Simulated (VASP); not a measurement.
# Ca3SbAs (Pm) in VASP: relaxation of the atoms with PBEsol

Aim: the relaxation of the atoms of Ca3SbAs with PBEsol.

All numbers are computed with VASP 6.6.1; they aren't measurements. Logs are shortened: lines on timing, memory, paths and dates and some standing lists are left out, and cuts for length are marked.

## (1) The cell of the first run

Symmetry: Pm, No. 6, monoclinic system. The conventional cell has a = 5.490 Å, b = 5.490 Å, c = 5.490 Å, α = 90.00°, β = 90.00°, γ = 90.00°. Within 3.6 Å of Ca (site symmetry m) lie 2 As at 2.72 to 2.78 Å. Ca (site symmetry m) has 2 As at 2.75 Å within 3.6 Å. Within 3.6 Å of Ca (site symmetry m) lie 2 As at 2.75 Å. Within 5.1 Å of Sb (site symmetry m) lie 12 Ca at 3.86 to 3.90 Å and 8 As at 4.75 Å. As (site symmetry m) has 6 Ca at 2.72 to 2.78 Å within 3.6 Å.

## (2) Relaxation of the atoms, PBEsol

Contents of INCAR:

```
PREC = Accurate
ENCUT = 520
EDIFF = 1E-7
ISMEAR = 0
SIGMA = 0.01
LREAL = F
LASPH = T
NELM = 80
ALGO = Normal
ISIF = 2
LWAVE = F
LCHARG = F
GGA = PS
IBRION = 2
NSW = 80
EDIFFG = -0.05
```

Contents of KPOINTS:

```
regular mesh
0
Gamma
  3 3 3
```

Contents of POSCAR:

```
Ca3SbAs
1.0
    5.4900000000      0.0000000000      0.0000000000
    0.0000000000      5.4900000000      0.0000000000
    0.0000000000      0.0000000000      5.4900000000
Ca Sb As
3 1 1
Direct
    0.0054640000      0.5054640000      0.5000000000
    0.5000000000      0.0000000000      0.5000000000
    0.5000000000      0.5000000000      0.0000000000
    0.0000000000      0.0000000000      0.0000000000
    0.5000000000      0.5000000000      0.5000000000
```

Potentials or basis: VASP PAW PBE potentials, release 64 (Ca_sv, Sb, As).

Started as:

```bash
cat potpaw_PBE.64/Ca_sv/POTCAR potpaw_PBE.64/Sb/POTCAR potpaw_PBE.64/As/POTCAR > POTCAR
mpirun -np 1 vasp_std > vasp.out
```

OUTCAR:

```text
PREC = Accurate
   ENCUT = 520
   EDIFF = 1E-7
   ISMEAR = 0
   LREAL = F
   LASPH = T
   NELM = 80
   ISIF = 2
   GGA = PS
   IBRION = 2
   NSW = 80
   EDIFFG = -0.05

 ion  position               nearest neighbor table
   1  0.005  0.505  0.500-   5 2.72   5 2.78
   2  0.500  0.000  0.500-   5 2.75   5 2.75
   3  0.500  0.500  0.000-   5 2.75   5 2.75
   4  0.000  0.000  0.000-
   5  0.500  0.500  0.500-   1 2.72   2 2.75   3 2.75   3 2.75   2 2.75   1 2.78

  LATTYP: Found a simple cubic cell.
 ALAT       =     5.4900000000

  Lattice vectors:

 A1 = (   5.4900000000,   0.0000000000,   0.0000000000)
 A2 = (   0.0000000000,   5.4900000000,   0.0000000000)
 A3 = (   0.0000000000,   0.0000000000,   5.4900000000)

Analysis of symmetry for initial positions (statically):
=====================================================================
 Subroutine PRICEL returns:
 Original cell was already a primitive cell.

 Routine SETGRP: Setting up the symmetry group for a
 simple cubic supercell.

 Subroutine GETGRP returns: Found  2 space group operations
 (whereof  2 operations were pure point group operations)
 out of a pool of 48 trial point group operations.

The static configuration has the point symmetry C_1h.

Analysis of symmetry for dynamics (positions and initial velocities):
=====================================================================
 Subroutine PRICEL returns:
 Original cell was already a primitive cell.

 Routine SETGRP: Setting up the symmetry group for a
 simple cubic supercell.

 Subroutine GETGRP returns: Found  2 space group operations
 (whereof  2 operations were pure point group operations)
 out of a pool of 48 trial point group operations.

The dynamic configuration has the point symmetry C_1h.

 Subroutine INISYM returns: Found  2 space group operations
 (whereof  2 operations are pure point group operations),
 and found     1 'primitive' translations

----------------------------------------------------------------------------------------

                                     Primitive cell

  volume of cell :     165.4691

  direct lattice vectors                    reciprocal lattice vectors
     5.490000000  0.000000000  0.000000000     0.182149362  0.000000000  0.000000000
     0.000000000  5.490000000  0.000000000     0.000000000  0.182149362  0.000000000
     0.000000000  0.000000000  5.490000000     0.000000000  0.000000000  0.182149362

  length of vectors
     5.490000000  5.490000000  5.490000000     0.182149362  0.182149362  0.182149362

  position of ions in fractional coordinates (direct lattice)
     0.005464000  0.505464000  0.500000000
     0.500000000  0.000000000  0.500000000
     0.500000000  0.500000000  0.000000000
     0.000000000  0.000000000  0.000000000
     0.500000000  0.500000000  0.500000000

  ion indices of the primitive-cell ions
   primitive index   ion index
                 1           1
                 2           2
                 3           3
                 4           4
                 5           5

----------------------------------------------------------------------------------------

 KPOINTS: regular mesh

Automatic generation of k-mesh.
 Grid dimensions read from file:
 generate k-points for:    3    3    3

 Generating k-lattice:

  Cartesian coordinates                     Fractional coordinates (reciprocal lattice)
     0.060716454  0.000000000  0.000000000     0.333333333  0.000000000  0.000000000
     0.000000000  0.060716454  0.000000000     0.000000000  0.333333333  0.000000000
     0.000000000  0.000000000  0.060716454     0.000000000  0.000000000  0.333333333

  Length of vectors
     0.060716454  0.060716454  0.060716454

  Shift w.r.t. Gamma in fractional coordinates (k-lattice)
     0.000000000  0.000000000  0.000000000

 Subroutine IBZKPT returns following result:
 ===========================================

 Found     10 irreducible k-points:

 Following reciprocal coordinates:
            Coordinates               Weight
  0.000000  0.000000  0.000000      1.000000
  0.333333  0.000000  0.000000      2.000000
  0.000000  0.333333  0.000000      2.000000
  0.000000  0.000000  0.333333      2.000000
  0.333333  0.333333  0.000000      2.000000
  0.000000  0.333333  0.333333      4.000000
  0.333333  0.000000  0.333333      4.000000
 -0.333333  0.333333  0.000000      2.000000
  0.333333  0.333333  0.333333      4.000000
 -0.333333  0.333333  0.333333      4.000000
   k-points           NKPTS =     10   k-points in BZ     NKDIM =     10   number of bands    NBANDS=     24
   number of dos      NEDOS =    301   number of ions     NIONS =      5
   total plane-waves  NPLWV =  74088
   dimension x,y,z NGX =    42 NGY =   42 NGZ =   42
   dimension x,y,z NGXF=    84 NGYF=   84 NGZF=   84
   ions per type =               3   1   1
   NGX,Y,Z   is equivalent  to a cutoff of  12.72, 12.72, 12.72 a.u.
   NGXF,Y,Z  is equivalent  to a cutoff of  25.44, 25.44, 25.44 a.u.
 SYSTEM =  unknown system
   PREC   = accura    normal or accurate (medium, high low for compatibility)
   ISTART =      0    job   : 0-new  1-cont  2-samecut
   ICHARG =      2    charge: 1-file 2-atom 10-const
   ISPIN  =      1    spin polarized calculation?
   LNONCOLLINEAR =      F non collinear calculations
   LSORBIT =      F    spin-orbit coupling
   LASPH  =      T    aspherical Exc in radial PAW
   ENCUT  =  520.0 eV  38.22 Ry    6.18 a.u.  10.21 10.21 10.21*2*pi/ulx,y,z
   NELM   =     80;   NELMIN=  2; NELMDL= -5     # of ELM steps
   EDIFF  = 0.1E-06   stopping-criterion for ELM
   LREAL  =      F    real-space projection
   EDIFFG = -.5E-01   stopping-criterion for IOM
   NSW    =     80    number of steps for IOM
   IBRION =      2    ionic relax: 0-MD 1-quasi-New 2-CG
   NFREE  =      1    steps in history (QN), initial steepest desc. (CG)
   ISIF   =      2    stress and relaxation
   ISYM   =      2    0-nonsym 1-usesym 2-fastsym
   POTIM  = 0.5000    time-step for ionic-motion
   TEBEG  =    0.0;   TEEND  =   0.0 temperature during run
   PSTRESS=    0.0 pullay stress
   NELECT =      40.0000    total number of electrons
   NUPDOWN=      -1.0000    fix difference up-down
   EMIN   =  10.00;   EMAX   =-10.00  energy-range for DOS
   EFERMI =   0.00;   METHOD = LEGACY
   ISMEAR =     0;   SIGMA  =   0.01  broadening in eV -4-tet -1-fermi 0-gaus
   EFERMI_NEDOS =   21; number of points for ismear=-14 and -15
   IALGO  =     38    algorithm
   IMIX   =      4    mixing-type and parameters
     AMIX     =   0.40;   BMIX     =  1.00
     AMIX_MAG =   1.60;   BMIX_MAG =  1.00
  volume/ion in A,a.u.               =      33.09       223.33
  Fermi-wavevector in a.u.,A,eV,Ry     =   1.019818  1.927176 14.150438  1.040028
  Thomas-Fermi vector in A             =   2.153353
   LORBIT       =      0    0 simple, 1 ext, 2 COOP (PROOUT), +10 PAW based schemes
   GGA     = PS    functional components
   LHFCALC =     F    Hartree Fock is set to
   AEXX    =    0.0000 exact exchange contribution
   IVDW    =     0    specifies the selected vdW correction
   LEPSILON=     F    determine dielectric tensor
   LRPA    =     F    only Hartree local field effects (RPA)
 conjugate gradient relaxation of ions
 non-spin polarized calculation
 Gauss-broadening in eV      SIGMA  =   0.01
  energy-cutoff  :      520.00
  volume of cell :      165.47
 maximum number of plane-waves:      4492
 NGX is ok and might be reduce to    42
   NGX = 21   NGY = 21   NGZ = 21

--------------------------------------- Ionic step        1  -------------------------------------------

 number of electron      40.0000002 magnetization

 Free energy of the ion-electron system (eV)
  ---------------------------------------------------
  ext. energy  EPLUGINS =         0.00000000
  ---------------------------------------------------
  free energy    TOTEN  =       -20.54276476 eV

  energy without entropy =      -20.54276476  energy(sigma->0) =      -20.54276476

------------------------ aborting loop because EDIFF is reached ----------------------------------------

  FORCE on cell =-STRESS in cart. coord.  units (eV):
  Direction    XX          YY          ZZ          XY          YZ          ZX
  --------------------------------------------------------------------------------------
  -------------------------------------------------------------------------------------
  Total       -1.2489808     -1.2711470     -1.2758703     -0.0014755      0.0000000      0.0000000
  in kB      -12.0934248    -12.3080520    -12.3537862     -0.0142865      0.0000000      0.0000000
  external PRESSURE =     -12.2517543 kB  Pullay stress =       0.0000000 kB

 VOLUME and BASIS-vectors are now :
 -----------------------------------------------------------------------------
  energy-cutoff  :      520.00
  volume of cell :      165.47
      direct lattice vectors                 reciprocal lattice vectors
     5.490000000  0.000000000  0.000000000     0.182149362  0.000000000  0.000000000
     0.000000000  5.490000000  0.000000000     0.000000000  0.182149362  0.000000000
     0.000000000  0.000000000  5.490000000     0.000000000  0.000000000  0.182149362
[... 40 lines left out ...]
 POSITION                                       TOTAL-FORCE (eV/Angst)
 -----------------------------------------------------------------------------------
      0.01628      2.77519      2.74500        -0.073813      0.006356      0.000000
      2.74633      0.00133      2.74500         0.011716      0.011693      0.000000
      2.74633      2.74511      0.00000         0.011713      0.004641      0.000000
      0.00043      5.48880      0.00000         0.012279     -0.025657      0.000000
      2.75563      2.74456      2.74500         0.038106      0.002968      0.000000
 -----------------------------------------------------------------------------------
    total drift:                                0.000002      0.000021     -0.000000

  FREE ENERGIE OF THE ION-ELECTRON SYSTEM (eV)
  ---------------------------------------------------
  free  energy   TOTEN  =       -20.5467073224 eV

  energy  without entropy=      -20.5467073224  energy(sigma->0) =      -20.54670732

--------------------------------------- Ionic step        3  -------------------------------------------

 number of electron      40.0000003 magnetization

 Free energy of the ion-electron system (eV)
  ---------------------------------------------------
  ext. energy  EPLUGINS =         0.00000000
  ---------------------------------------------------
  free energy    TOTEN  =       -20.54693627 eV

  energy without entropy =      -20.54693627  energy(sigma->0) =      -20.54693627

 E-fermi :   3.1128     XC(G=0):  -8.5307

 val. band max:        3.0108933490   @ k =   0.0000   0.0000   0.0000
 cond. band min:       3.3263567615   @ k =   0.0000   0.0000   0.0000
 fundamental gap:      0.3154634125
 Fermi energy:         3.1128049916

 k-point     1 :       0.0000    0.0000    0.0000
  band No.  band energies     occupation
      1     -38.2103      2.00000
      2     -38.1924      2.00000
      3     -38.1920      2.00000
      4     -19.3714      2.00000
      5     -19.3712      2.00000
      6     -19.3712      2.00000
[... 16 lines left out ...]
     23       3.5977      0.00000
     24       4.0024      0.00000
[... 263 lines left out ...]
 POSITION                                       TOTAL-FORCE (eV/Angst)
 -----------------------------------------------------------------------------------
      0.01207      2.77526      2.74500        -0.008999      0.007111      0.000000
      2.74674      0.00174      2.74500         0.006769      0.006764      0.000000
      2.74674      2.74514      0.00000         0.006768      0.005372      0.000000
      0.00056      5.48844      0.00000         0.013355     -0.025905      0.000000
      2.75889      2.74443      2.74500        -0.017894      0.006658      0.000000
 -----------------------------------------------------------------------------------
    total drift:                                0.000020     -0.000004     -0.000001

  FREE ENERGIE OF THE ION-ELECTRON SYSTEM (eV)
  ---------------------------------------------------
  free  energy   TOTEN  =       -20.5469362715 eV

  energy  without entropy=      -20.5469362715  energy(sigma->0) =      -20.54693627

 reached required accuracy - stopping structural energy minimisation
```

Wall time 86 s (1 thread of Intel Xeon 6975P-C (Granite Rapids), shared host); peak memory 0.27 GiB.

Results:

- Free energy: -20.5469 eV
- Energy gained by relaxing: 0.8 meV/atom
- Ionic steps: 3
- Pressure after relaxing: -1.2 GPa
- Largest force after relaxing: 0.029 eV/Å
- Band gap on the k mesh: 0.32 eV

Forces on the atoms (eV/Å):
```
Ca  -0.009  0.007  0.000
Ca   0.007  0.007  0.000
Ca   0.007  0.005  0.000
Sb   0.013 -0.026  0.000
As  -0.018  0.007  0.000
```

The path:
```tsv
step	energy change (eV)	largest force (eV/Å)	pressure (GPa)
1	0.0000	0.2844	-1.23
2	-0.0039	0.0741	-1.24
3	-0.0042	0.0291	-1.24
```

Final structure:
```
CELL_PARAMETERS angstrom
5.49000 0.00000 0.00000
0.00000 5.49000 0.00000
0.00000 0.00000 5.49000
ATOMIC_POSITIONS crystal
Ca 0.00220 0.50551 0.50000
Ca 0.50032 0.00032 0.50000
Ca 0.50032 0.50003 0.00000
Sb 0.00010 0.99971 0.00000
As 0.50253 0.49990 0.50000
```

Caveat: the PAW data sets were made with another functional, which shifts forces and pressure a little; spin-orbit coupling is left out, which moves the levels of the heavy elements; the relaxation stopped at a loose force limit of 0.05 eV/Å, so its end isn't a converged minimum.
